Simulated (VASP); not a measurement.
# YSb (Fm-3m) in VASP: relaxation of cell and atoms with BLYP+D3(BJ)

Aim: the relaxation of cell and atoms of YSb with BLYP+D3(BJ).

Program: VASP 6.6.1. These are calculated values, not measurements. Logs are shortened: lines on timing, memory, paths and dates and some standing lists are left out, and cuts for length are marked.

**1. The cell of the first run**

Symmetry: Fm-3m, No. 225, cubic system. Conventional cell: a = 6.190 Å, b = 6.190 Å, c = 6.190 Å, α = 90.00°, β = 90.00°, γ = 90.00°. Y (site symmetry m-3m) has 6 Sb at 3.10 Å within 4.1 Å. Sb (site symmetry m-3m) has 6 Y at 3.10 Å within 4.1 Å.

**2. Relaxation of cell and atoms, BLYP+D3(BJ)**

The input, INCAR:

```
SYSTEM = YSb
PREC     = Accurate       ! precision mode
ENCUT    = 500            ! plane-wave cutoff, eV
EDIFF    = 1E-7           ! SCF threshold, eV
ISMEAR   = -1             ! smearing method
SIGMA    = 0.15           ! smearing width, eV
LREAL    = .False.        ! projectors in reciprocal space
LASPH    = .True.         ! aspherical terms in the spheres
NELM     = 120            ! most SCF steps
ALGO     = Normal         ! electronic algorithm
ISIF     = 3              ! what is computed and relaxed
LWAVE    = .False.        ! write WAVECAR
LCHARG   = .False.        ! write CHGCAR
GGA      = B5             ! functional
ALDAX    = 1.0          
AGGAX    = 1.0          
AGGAC    = 1.0          
ALDAC    = 0.0          
IVDW     = 12             ! dispersion correction
VDW_S6   = 1.0          
VDW_S8   = 2.6996       
VDW_A1   = 0.4298       
VDW_A2   = 4.2359       
IBRION   = 2              ! ionic algorithm
NSW      = 80             ! ionic steps
EDIFFG   = -0.1           ! ionic threshold
GGA_COMPAT= .False.      
NELMIN   = 4
```

The input, KPOINTS:

```
Automatic mesh
0
Gamma
  9 9 9
  0 0 0
```

The input, POSCAR:

```
YSb
1.0
    4.3769910000      0.0000000000      0.0000000000
    2.1884955000      3.7905853981      0.0000000000
    2.1884955000      1.2635284660      3.5737981863
Y Sb
1 1
Direct
    0.5000000000      0.5000000000      0.5000000000
    0.0000000000      0.0000000000      0.0000000000
```

Potentials or basis: VASP PAW PBE potentials, release 64 (Y_sv, Sb).

Run with:

```sh
$ cat potpaw_PBE.64/Y_sv/POTCAR potpaw_PBE.64/Sb/POTCAR > POTCAR
$ mpirun -np 1 vasp_std > vasp.out
```

OUTCAR:

```text
SYSTEM = YSb
   PREC = Accurate
   ENCUT = 500
   EDIFF = 1E-7
   ISMEAR = -1
   LREAL = .False.
   LASPH = .True.
   NELM = 120
   ISIF = 3
   GGA = B5
   IVDW = 12
   IBRION = 2
   NSW = 80
   EDIFFG = -0.1
   NELMIN = 4
 IVDW          = 12

 ion  position               nearest neighbor table
   1  0.500  0.500  0.500-   2 3.10   2 3.10   2 3.10   2 3.10   2 3.10   2 3.10
   2  0.000  0.000  0.000-   1 3.10   1 3.10   1 3.10   1 3.10   1 3.10   1 3.10

  LATTYP: Found a face centered cubic cell.
 ALAT       =     6.1900000345

  Lattice vectors:

 A1 = (   4.3769910000,   0.0000000000,   0.0000000000)
 A2 = (   2.1884955000,   3.7905853981,   0.0000000000)
 A3 = (   2.1884955000,   1.2635284660,   3.5737981863)

Analysis of symmetry for initial positions (statically):
=====================================================================
 Subroutine PRICEL returns:
 Original cell was already a primitive cell.

 Routine SETGRP: Setting up the symmetry group for a
 face centered cubic supercell.

 Subroutine GETGRP returns: Found 48 space group operations
 (whereof 48 operations were pure point group operations)
 out of a pool of 48 trial point group operations.

The static configuration has the point symmetry O_h .

Analysis of symmetry for dynamics (positions and initial velocities):
=====================================================================
 Subroutine PRICEL returns:
 Original cell was already a primitive cell.

 Routine SETGRP: Setting up the symmetry group for a
 face centered cubic supercell.

 Subroutine GETGRP returns: Found 48 space group operations
 (whereof 48 operations were pure point group operations)
 out of a pool of 48 trial point group operations.

The dynamic configuration has the point symmetry O_h .

 Subroutine INISYM returns: Found 48 space group operations
 (whereof 48 operations are pure point group operations),
 and found     1 'primitive' translations

----------------------------------------------------------------------------------------

                                     Primitive cell

  volume of cell :      59.2942

  direct lattice vectors                    reciprocal lattice vectors
     4.376991000  0.000000000  0.000000000     0.228467456 -0.131905747 -0.093271448
     2.188495500  3.790585398  0.000000000     0.000000000  0.263811495 -0.093271448
     2.188495500  1.263528466  3.573798186     0.000000000  0.000000000  0.279814345

  length of vectors
     4.376991000  4.376991000  4.376991000     0.279814345  0.279814345  0.279814345

  position of ions in fractional coordinates (direct lattice)
     0.500000000  0.500000000  0.500000000
     0.000000000  0.000000000  0.000000000

  ion indices of the primitive-cell ions
   primitive index   ion index
                 1           1
                 2           2

----------------------------------------------------------------------------------------

 KPOINTS: Automatic mesh

Automatic generation of k-mesh.
 Grid dimensions read from file:
 generate k-points for:    9    9    9

 Generating k-lattice:

  Cartesian coordinates                     Fractional coordinates (reciprocal lattice)
     0.025385273 -0.014656194 -0.010363494     0.111111111  0.000000000  0.000000000
     0.000000000  0.029312388 -0.010363494     0.000000000  0.111111111  0.000000000
     0.000000000  0.000000000  0.031090483     0.000000000  0.000000000  0.111111111

  Length of vectors
     0.031090483  0.031090483  0.031090483

  Shift w.r.t. Gamma in fractional coordinates (k-lattice)
     0.000000000  0.000000000  0.000000000

 Subroutine IBZKPT returns following result:
 ===========================================

 Found     35 irreducible k-points:

 Following reciprocal coordinates:
            Coordinates               Weight
  0.000000  0.000000  0.000000      1.000000
  0.111111  0.000000  0.000000      8.000000
  0.222222  0.000000  0.000000      8.000000
  0.333333  0.000000 -0.000000      8.000000
  0.444444  0.000000  0.000000      8.000000
  0.111111  0.111111 -0.000000      6.000000
[... 16 lines left out ...]
 -0.333333  0.333333 -0.000000     12.000000
  0.444444  0.444444  0.000000      6.000000
 [... further k-points ...]
   k-points           NKPTS =     35   k-points in BZ     NKDIM =     35   number of bands    NBANDS=     12
   number of dos      NEDOS =    301   number of ions     NIONS =      2
   total plane-waves  NPLWV =  32768
   dimension x,y,z NGX =    32 NGY =   32 NGZ =   32
   dimension x,y,z NGXF=    64 NGYF=   64 NGZF=   64
   ions per type =               1   1
   NGX,Y,Z   is equivalent  to a cutoff of  12.15, 12.15, 12.15 a.u.
   NGXF,Y,Z  is equivalent  to a cutoff of  24.31, 24.31, 24.31 a.u.
 SYSTEM =  YSb
   PREC   = accura    normal or accurate (medium, high low for compatibility)
   ISTART =      0    job   : 0-new  1-cont  2-samecut
   ICHARG =      2    charge: 1-file 2-atom 10-const
   ISPIN  =      1    spin polarized calculation?
   LNONCOLLINEAR =      F non collinear calculations
   LSORBIT =      F    spin-orbit coupling
   LASPH  =      T    aspherical Exc in radial PAW
   ENCUT  =  500.0 eV  36.75 Ry    6.06 a.u.   7.98  7.98  7.98*2*pi/ulx,y,z
   NELM   =    120;   NELMIN=  4; NELMDL= -5     # of ELM steps
   EDIFF  = 0.1E-06   stopping-criterion for ELM
   LREAL  =      F    real-space projection
   EDIFFG = -.1E+00   stopping-criterion for IOM
   NSW    =     80    number of steps for IOM
   IBRION =      2    ionic relax: 0-MD 1-quasi-New 2-CG
   NFREE  =      1    steps in history (QN), initial steepest desc. (CG)
   ISIF   =      3    stress and relaxation
   ISYM   =      2    0-nonsym 1-usesym 2-fastsym
   POTIM  = 0.5000    time-step for ionic-motion
   TEBEG  =    0.0;   TEEND  =   0.0 temperature during run
   PSTRESS=    0.0 pullay stress
   NELECT =      16.0000    total number of electrons
   NUPDOWN=      -1.0000    fix difference up-down
   EMIN   =  10.00;   EMAX   =-10.00  energy-range for DOS
   EFERMI =   0.00;   METHOD = LEGACY
   ISMEAR =    -1;   SIGMA  =   0.15  broadening in eV -4-tet -1-fermi 0-gaus
   EFERMI_NEDOS =   21; number of points for ismear=-14 and -15
   IALGO  =     38    algorithm
   IMIX   =      4    mixing-type and parameters
     AMIX     =   0.40;   BMIX     =  1.00
     AMIX_MAG =   1.60;   BMIX_MAG =  1.00
  volume/ion in A,a.u.               =      29.65       200.07
  Fermi-wavevector in a.u.,A,eV,Ry     =   1.057899  1.999139 15.226962  1.119150
  Thomas-Fermi vector in A             =   2.193189
   LORBIT       =      0    0 simple, 1 ext, 2 COOP (PROOUT), +10 PAW based schemes
   GGA     = B5    functional components
   LHFCALC =     F    Hartree Fock is set to
   AEXX    =    0.0000 exact exchange contribution
   IVDW    =    12    specifies the selected vdW correction
   LEPSILON=     F    determine dielectric tensor
   LRPA    =     F    only Hartree local field effects (RPA)
 conjugate gradient relaxation of ions
 non-spin polarized calculation
  energy-cutoff  :      500.00
  volume of cell :       59.29
 maximum number of plane-waves:      1522
   NGX = 15   NGY = 15   NGZ = 15

--------------------------------------- Ionic step        1  -------------------------------------------

 number of electron      15.9999999 magnetization

 Free energy of the ion-electron system (eV)
  ---------------------------------------------------
  ext. energy  EPLUGINS =         0.00000000
  ---------------------------------------------------
  free energy    TOTEN  =       -11.29350054 eV

  energy without entropy =      -11.26968174  energy(sigma->0) =      -11.28159114

------------------------ aborting loop because EDIFF is reached ----------------------------------------

 Edisp (eV)   -2.06095

 E8    (eV) :    -1.6051

  FORCE on cell =-STRESS in cart. coord.  units (eV):
  Direction    XX          YY          ZZ          XY          YZ          ZX
  --------------------------------------------------------------------------------------
  -------------------------------------------------------------------------------------
  Total      -0.74906    -0.74906    -0.74906    -0.00000     0.00000     0.00000
  in kB     -20.24009   -20.24009   -20.24009    -0.00000     0.00000     0.00000
  external pressure =      -20.24 kB  Pullay stress =        0.00 kB
[... 61 lines left out ...]
  energy  without entropy=      -13.3369841150  energy(sigma->0) =      -13.34912116

--------------------------------------- Ionic step        3  -------------------------------------------

 number of electron      16.0000000 magnetization

 Free energy of the ion-electron system (eV)
  ---------------------------------------------------
  ext. energy  EPLUGINS =         0.00000000
  ---------------------------------------------------
  free energy    TOTEN  =       -11.23491740 eV

  energy without entropy =      -11.21082722  energy(sigma->0) =      -11.22287231

 E-fermi :   5.9175     XC(G=0):  -9.1778

 val. band max:        5.8167457272   @ k =   0.1111   0.0000   0.0000
 cond. band min:       5.9372997882   @ k =   0.1111   0.1111  -0.0000
 fundamental gap:      0.1205540609
 Fermi energy:         5.9175132676

 k-point     1 :       0.0000    0.0000    0.0000
  band No.  band energies     occupation
      1     -36.9417      2.00000
      2     -16.9839      2.00000
      3     -16.9839      2.00000
      4     -16.9839      2.00000
      5      -4.0734      2.00000
      6       6.6248      0.01776
      7       6.6248      0.01776
      8       6.6248      0.01776
      9       6.9821      0.00165
     10       6.9821      0.00165
     11       6.9821      0.00165
     12       7.5484      0.00004
[... 331 lines left out ...]
 k-point    24 :       0.4444    0.4444    0.0000
  band No.  band energies     occupation
      1     -36.9336      2.00000
      2     -17.0721      2.00000
      3     -17.0198      2.00000
      4     -17.0198      2.00000
      5      -2.9388      2.00000
      6       3.0106      2.00000
      7       5.1758      1.98586
      8       5.1758      1.98586
      9       5.5324      1.85748
     10       8.3372      0.00000
     11       9.2098      0.00000
     12       9.4498      0.00000

 [... further k-points ...]

------------------------ aborting loop because EDIFF is reached ----------------------------------------

 Edisp (eV)   -2.13199

 E8    (eV) :    -1.6603

  FORCE on cell =-STRESS in cart. coord.  units (eV):
  Direction    XX          YY          ZZ          XY          YZ          ZX
  --------------------------------------------------------------------------------------
  -------------------------------------------------------------------------------------
  Total      -0.00374    -0.00374    -0.00374    -0.00000     0.00000     0.00000
  in kB      -0.10446    -0.10446    -0.10446    -0.00000     0.00000     0.00000
  external pressure =       -0.10 kB  Pullay stress =        0.00 kB
[... 17 lines left out ...]
  FREE ENERGIE OF THE ION-ELECTRON SYSTEM (eV)
  ---------------------------------------------------
  free  energy   TOTEN  =       -13.3669046426 eV

  energy  without entropy=      -13.3428144680  energy(sigma->0) =      -13.35485956

 reached required accuracy - stopping structural energy minimisation
```

It took 2.3 min on 1 thread of Intel Xeon 8481C, shared host; peak memory 0.22 GiB.

Results:

- Free energy: -13.3669 eV
- Relaxed volume: 28.69 Å³/atom
- Relaxed cell: a = 4.329 Å, b = 4.329 Å, c = 4.329 Å, α = 60.00°, β = 60.00°, γ = 60.00°
- Space group after relaxing (to 0.1 Å): Fm-3m (No. 225)
- Energy gained by relaxing: 6.2 meV/atom
- Ionic steps: 3
- Pressure after relaxing: 0.0 GPa
- Band gap on the k mesh: zero (bands 8 and 9 overlap by 1.09 eV)
- Dispersion energy per atom: -1.066 eV

The path:
| step | energy change (eV) | largest force (eV/Å) | pressure (GPa) | volume (Å³) |
| --- | --- | --- | --- | --- |
| 1 | 0.0000 | 0.0000 | -2.02 | 59.29 |
| 2 | -0.0068 | 0.0000 | 1.49 | 56.14 |
| 3 | -0.0125 | 0.0000 | -0.01 | 57.38 |

Final structure:
```yaml
crystal:
  lattice:
    - [4.32930, 0.00000, 0.00000]
    - [2.16465, 3.74929, 0.00000]
    - [2.16465, 1.24976, 3.53486]
  atoms:
    - { symbol: Y, position: [0.50000, 0.50000, 0.50000] }
    - { symbol: Sb, position: [0.00000, 0.00000, 0.00000] }
```

Levels at points of the mesh, in eV from the Fermi level:
| k point | band 4 | band 5 | band 6 | band 7 | band 8 | band 9 | band 10 | band 11 | band 12 |
| --- | --- | --- | --- | --- | --- | --- | --- | --- | --- |
| (0.00, 0.00, 0.00) | -22.90 | -9.99 | 0.71 | 0.71 | 0.71 | 1.06 | 1.06 | 1.06 | 1.63 |

Caveat: the dispersion term is far too large for a dense solid, which distorts pressure and volume; the PAW data sets were made with another functional, which shifts forces and pressure a little; spin-orbit coupling is left out, which moves the levels of the heavy elements.

The gap in the log of VASP goes by the Fermi energy; the results here count the filled bands.